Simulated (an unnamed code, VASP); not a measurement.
**Cross-check of MnAs between VASP and the unnamed code**

One calculation is typed for both programs; each brings its own data sets and cutoff. How far apart do they land?

Program: the unnamed code. Level of theory: plane waves, with VASP 6.6.1 beside it; relaxation of cell and atoms at r2SCAN and relaxation of cell and atoms at r2SCAN with rVV10. Results are calculated unless marked as measured.

The database entry behind the starting cell differs from later determinations by our own check (0.1 to 0.3 % short, probably kX units), so it need not match the best structure at ambient conditions.

### 1. Starting point

It takes space group P6_3/mmc (No. 194, hexagonal). The conventional cell has a = 3.710 Å, b = 3.710 Å, c = 5.691 Å, α = 90.00°, β = 90.00°, γ = 120.00°. Nearest to Mn lie 6 As at 2.57 Å and 2 Mn at 2.85 Å. Nearest to As lie 6 Mn at 2.57 Å. Farther neighbours are not listed.

Structure file:

```cif
data_structure
_symmetry_space_group_name_H-M 'P 1'
_symmetry_Int_Tables_number 1
_cell_length_a 3.7100
_cell_length_b 3.7100
_cell_length_c 5.6910
_cell_angle_alpha 90.000
_cell_angle_beta 90.000
_cell_angle_gamma 120.000
_cell_volume 67.84
loop_
_atom_site_label
_atom_site_type_symbol
_atom_site_fract_x
_atom_site_fract_y
_atom_site_fract_z
_atom_site_occupancy
Mn1 Mn 0.00000 0.00000 0.00000 1
Mn2 Mn 0.00000 0.00000 0.50000 1
As3 As 0.33333 0.66667 0.25000 1
As4 As 0.66667 0.33333 0.75000 1
```

### 2. VASP: relaxation of cell and atoms, r2SCAN

The relaxed volume is the usual yardstick between codes: its relative difference is about their pressure difference at one cell divided by the bulk modulus.

Lines of VASP's logs that name or quote its potential files are left out.

INCAR reads:

```
SYSTEM = MnAs
PREC = Accurate
ENCUT = 520
EDIFF = 1E-06
NELM = 100
ISMEAR = -1
SIGMA = 0.05
LREAL = .FALSE.
ALGO = Normal
METAGGA = R2SCAN
LASPH = .TRUE.
NBANDS = 26
ISPIN = 2
MAGMOM = 4 4 0 0
LMAXMIX = 4
LORBIT = 11
LWAVE = .FALSE.
LCHARG = .FALSE.
KPAR = 4
IBRION = 2
NSW = 60
ISIF = 3
EDIFFG = -0.01
```

POSCAR reads:

```
MnAs
1.0
    3.7100000000      0.0000000000      0.0000000000
   -1.8550000000      3.2129542480      0.0000000000
    0.0000000000      0.0000000000      5.6910000000
Mn As
2 2
Direct
    0.0000000000      0.0000000000      0.0000000000
    0.0000000000      0.0000000000      0.5000000000
    0.3333333333      0.6666666667      0.2500000000
    0.6666666667      0.3333333333      0.7500000000
```

KPOINTS reads:

```
Automatic mesh
0
Gamma
6 6 4
0 0 0
```

Potentials, in the order of the species: Mn_pv and As (PBE family, release 64).

Launch:

```
$ mpirun -np 4 vasp_std
```

Numbers of over 12 decimals in the logs are rounded to 6 here.

The log of the run:

```text
[banner, memory and clock lines left out]
running    4 mpi-ranks, on    1 nodes
 distrk:  each k-point on    1 cores,    4 groups
 distr:  one band on    1 cores,    1 groups

 POSCAR found type information on POSCAR MnAs
 POSCAR found :  2 types and       4 ions
|                                                                             |
|               ----> ADVICE to this user running VASP <----                  |
|                                                                             |
|     You enforced a specific xc type in the INCAR file but a different       |
|     [... a line on the potential file left out ...]
|     I HOPE YOU KNOW WHAT YOU ARE DOING!                                     |
|                                                                             |

 LDA part: xc-table for (None), standard interpolation
 POSCAR, INCAR and KPOINTS ok, starting setup
 FFT: planning ... GRIDC
 FFT: planning ... GRID_SOFT
 FFT: planning ... GRID
 WAVECAR not read
 entering main loop
       N       E                     dE             d eps       ncg     rms          rms(c)
DAV:   1     0.313963327534E+03    0.31396E+03   -0.20732E+04  2288   0.154E+03
DAV:   2    -0.480339879064E+02   -0.36200E+03   -0.34784E+03  2196   0.427E+02
DAV:   3    -0.686099111175E+02   -0.20576E+02   -0.20025E+02  2552   0.109E+02
DAV:   4    -0.690776843478E+02   -0.46777E+00   -0.46611E+00  2438   0.155E+01
DAV:   5    -0.690842199600E+02   -0.65356E-02   -0.65328E-02  2520   0.214E+00    0.179E+01
DAV:   6    -0.623578836513E+02    0.67263E+01   -0.37556E+01  2316   0.684E+01    0.201E+01
DAV:   7    -0.605929464141E+02    0.17649E+01   -0.82584E+00  2282   0.347E+01    0.680E+00
DAV:   8    -0.608340987135E+02   -0.24115E+00   -0.65418E-01  2396   0.543E+00    0.421E+00
DAV:   9    -0.607970879330E+02    0.37011E-01   -0.20912E-01  2376   0.409E+00    0.171E+00
DAV:  10    -0.608342477371E+02   -0.37160E-01   -0.39537E-02  2340   0.172E+00    0.941E-01
DAV:  11    -0.608459674313E+02   -0.11720E-01   -0.17498E-02  2450   0.115E+00    0.207E-01
DAV:  12    -0.608464155050E+02   -0.44807E-03   -0.15895E-03  2290   0.262E-01    0.926E-02
DAV:  13    -0.608463809401E+02    0.34565E-04   -0.19383E-04  2518   0.988E-02    0.412E-02
DAV:  14    -0.608464102898E+02   -0.29350E-04   -0.37473E-05  2276   0.553E-02    0.187E-02
DAV:  15    -0.608464300114E+02   -0.19722E-04   -0.47891E-06  2332   0.189E-02    0.667E-03
DAV:  16    -0.608464304290E+02   -0.41765E-06   -0.13224E-06  1232   0.876E-03
   1 F= -.60846430E+02 E0= -.60837147E+02  d E =-.608464E+02  mag=     7.0875
[...]
2 F= -.60852531E+02 E0= -.60842409E+02  d E =-.610090E-02  mag=     7.1917
[...]
3 F= -.60852581E+02 E0= -.60842337E+02  d E =-.615029E-02  mag=     7.2112
[...]
4 F= -.60852594E+02 E0= -.60842371E+02  d E =-.616387E-02  mag=     7.2075
[...]
5 F= -.60853151E+02 E0= -.60843178E+02  d E =-.556205E-03  mag=     7.1835
[...]
6 F= -.60853522E+02 E0= -.60843805E+02  d E =-.927893E-03  mag=     7.1613
[...]
7 F= -.60853498E+02 E0= -.60844233E+02  d E =-.903690E-03  mag=     7.1247
 curvature:  -0.60 expect dE=-0.943E-04 dE for cont linesearch -0.882E-04
 ZBRENT: bracketing found
 ZBRENT: interpolating
 opt :   2.9875  next Energy=   -60.853628 (dE=-0.103E-02)
 bond charge predicted
       N       E                     dE             d eps       ncg     rms          rms(c)
DAV:   1    -0.608575474257E+02   -0.40499E-02   -0.11516E-01  2268   0.298E+00    0.575E-01
DAV:   2    -0.608549511708E+02    0.25963E-02   -0.13367E-02  2312   0.149E+00    0.496E-01
DAV:   3    -0.608539696562E+02    0.98151E-03   -0.18395E-03  2340   0.560E-01    0.170E-01
DAV:   4    -0.608536909198E+02    0.27874E-03   -0.82118E-04  2440   0.179E-01    0.753E-02
DAV:   5    -0.608536064215E+02    0.84498E-04   -0.19310E-04  2316   0.157E-01    0.366E-02
DAV:   6    -0.608536324898E+02   -0.26068E-04   -0.24003E-05  2238   0.361E-02    0.198E-02
DAV:   7    -0.608536415075E+02   -0.90178E-05   -0.36191E-06  2240   0.132E-02    0.718E-03
DAV:   8    -0.608536480358E+02   -0.65283E-05   -0.30994E-07  1122   0.462E-03    0.253E-03
DAV:   9    -0.608536506943E+02   -0.26585E-05   -0.14529E-07  1112   0.259E-03    0.862E-04
DAV:  10    -0.608536508143E+02   -0.11998E-06   -0.24886E-08  1104   0.143E-03
   8 F= -.60853651E+02 E0= -.60844146E+02  d E =-.105651E-02  mag=     7.1442
 curvature:  -0.71 expect dE=-0.492E-06 dE for cont linesearch -0.386E-06
 trial: gam=-0.03162 g(F)=  0.102E-47 g(S)=  0.688E-06 ort = 0.184E-04 (trialstep = 0.142E+01)
 search vector abs. value=  0.151E-06
 reached required accuracy - stopping structural energy minimisation
```

Hardware: 4 MPI ranks of Intel Xeon 6975P-C (Granite Rapids), shared host.

From OUTCAR (step 2):

```text
ion  position               nearest neighbor table
   1  0.000  0.000  0.000-   3 2.57   4 2.57   3 2.57   4 2.57   4 2.57   3 2.57   2 2.85   2 2.85

  LATTYP: Found a hexagonal cell.
 ALAT       =     3.7100000000
 C/A-ratio  =     1.5339622642

 Subroutine GETGRP returns: Found 24 space group operations
 (whereof 12 operations were pure point group operations)

The static configuration has the point symmetry D_3d.
 The point group associated with its full space group is D_6h.

 Found     21 irreducible k-points:

   k-points           NKPTS =     21   k-points in BZ     NKDIM =     21   number of bands    NBANDS=     26

   dimension x,y,z NGX =    28 NGY =   28 NGZ =   42
   dimension x,y,z NGXF=    56 NGYF=   56 NGZF=   84

   ENCUT  =  520.0 eV  38.22 Ry    6.18 a.u.   6.90  6.90 10.58*2*pi/ulx,y,z

   NELECT =      36.0000    total number of electrons

 k-points in reciprocal lattice and weights: Automatic mesh
   0.00000000  0.00000000  0.00000000       0.007
   0.16666667  0.00000000  0.00000000       0.042
   0.33333333 -0.00000000  0.00000000       0.042
   0.50000000  0.00000000  0.00000000       0.021
   0.16666667  0.16666667  0.00000000       0.042
   0.33333333  0.16666667  0.00000000       0.083
   0.33333333  0.33333333  0.00000000       0.014
   0.00000000  0.00000000  0.25000000       0.014
   0.16666667  0.00000000  0.25000000       0.083
[...]
0.33333333  0.16666667  0.50000000       0.083
   0.33333333  0.33333333  0.50000000       0.014

 average (electrostatic) potential at core
       1 -73.7145       2 -73.7145       3 -52.4589       4 -52.4589

 E-fermi :   6.8663

 spin component 1
 k-point     1 :       0.0000    0.0000    0.0000
  band No.  band energies     occupation
    ...
     15       3.1307      1.00000
     16       3.1307      1.00000
     17       3.9526      1.00000
     18       3.9526      1.00000
     19       5.3401      1.00000
     20       7.0784      0.01418
     21       7.0784      0.01417
     22       8.3044      0.00000
     23       9.1518      0.00000
     24       9.1519      0.00000
    ...

 k-point     2 :       0.1667    0.0000    0.0000
  band No.  band energies     occupation
    ...
     17       3.8490      1.00000
     18       3.9438      1.00000
     19       5.2677      1.00000
     20       5.3548      1.00000
     21       6.3921      0.99992
     22       7.6506      0.00000
     23       8.5182      0.00000
     24       9.2495      0.00000
     25      11.8160      0.00000
     26      13.2244      0.00000

 k-point     3 :       0.3333   -0.0000    0.0000
  band No.  band energies     occupation
    ...
     18       3.9269      1.00000
     19       4.0300      1.00000
     20       4.9134      1.00000
     21       5.1423      1.00000
     22       6.0282      1.00000
     23       8.0034      0.00000
     24       9.4524      0.00000
     25      11.4078      0.00000
     26      12.3924      0.00000

 k-point     4 :       0.5000    0.0000    0.0000
  band No.  band energies     occupation
    ...
     18       3.6747      1.00000
     19       3.9197      1.00000
     20       4.1170      1.00000
     21       4.3444      1.00000
     22       5.3761      1.00000
     23       7.2979      0.00018
     24       9.5438      0.00000
     25      11.3766      0.00000
     26      11.5884      0.00000

 k-point     5 :       0.1667    0.1667    0.0000
  band No.  band energies     occupation
    ...
     17       3.7591      1.00000
     18       3.9215      1.00000
     19       4.1452      1.00000
     20       5.0268      1.00000
     21       5.1156      1.00000
     22       7.7714      0.00000
     23       7.7805      0.00000
     24       8.3312      0.00000
     25      11.8009      0.00000
     26      13.2630      0.00000

 k-point     6 :       0.3333    0.1667    0.0000
  band No.  band energies     occupation
    ...
     18       3.7651      1.00000
     19       3.9578      1.00000
     20       4.0851      1.00000
     21       4.7220      1.00000
     22       6.2339      1.00000
     23       7.2335      0.00065
     24       7.7910      0.00000
     25      10.4680      0.00000
     26      12.8171      0.00000

  Total       -0.0010568     -0.0010568     -0.0074058      0.0000000      0.0000000      0.0000000
  in kB       -0.0245883     -0.0245883     -0.1723137      0.0000000      0.0000000      0.0000000
  external PRESSURE =      -0.0738301 kB  Pullay stress =       0.0000000 kB

  energy-cutoff  :      520.00
  volume of cell :       68.86
      direct lattice vectors                 reciprocal lattice vectors
     3.751232450  0.000000000  0.000000000     0.266579055  0.153909489  0.000000000
    -1.875616225  3.248662597  0.000000000     0.000000000  0.307818978  0.000000000
    -0.000000000 -0.000000000  5.650484079     0.000000000  0.000000000  0.176975988

 POSITION                                       TOTAL-FORCE (eV/Angst)
 -----------------------------------------------------------------------------------
      0.00000      0.00000      0.00000         0.000000      0.000000     -0.000000
      0.00000     -0.00000      2.82524         0.000000      0.000000     -0.000000
     -0.00000      2.16578      1.41262         0.000000     -0.000000     -0.000000
      1.87562      1.08289      4.23786        -0.000000      0.000000      0.000000
 -----------------------------------------------------------------------------------
    total drift:                               -0.000000      0.000000      0.000000

  FREE ENERGIE OF THE ION-ELECTRON SYSTEM (eV)
  ---------------------------------------------------
  free  energy   TOTEN  =       -60.8536508143 eV

  energy  without entropy=      -60.8346405605  energy(sigma->0) =      -60.84414569

 reached required accuracy - stopping structural energy minimisation

 total charge
# of ion       s       p       d       tot
------------------------------------------
    1        0.297   6.247   4.986  11.531
    2        0.297   6.247   4.986  11.531
    3        1.234   1.574   0.044   2.852
    4        1.234   1.574   0.044   2.852
--------------------------------------------------
tot          3.062  15.643  10.060  28.764

 magnetization (x)
# of ion       s       p       d       tot
------------------------------------------
    1        0.039   0.033   3.636   3.708
    2        0.039   0.033   3.636   3.708
    3        0.017  -0.205   0.008  -0.180
    4        0.017  -0.205   0.008  -0.180
--------------------------------------------------
tot          0.113  -0.345   7.289   7.057

[... 6 further parts left out ...]
```

[end of part 1 of 2]

[Lines on the potential files, build, host, timing and source positions are cut from VASP's logs without a mark.]

[Logs are printed without paths, hosts, clocks, repeated set-up lines and the standing remarks that a program may print on its own settings, such as how far it seeks lower states.]

[Hosts, paths, dates, database ids (printed as entryN), source tags and the programs' standing remarks are cut or masked in the printed files.]
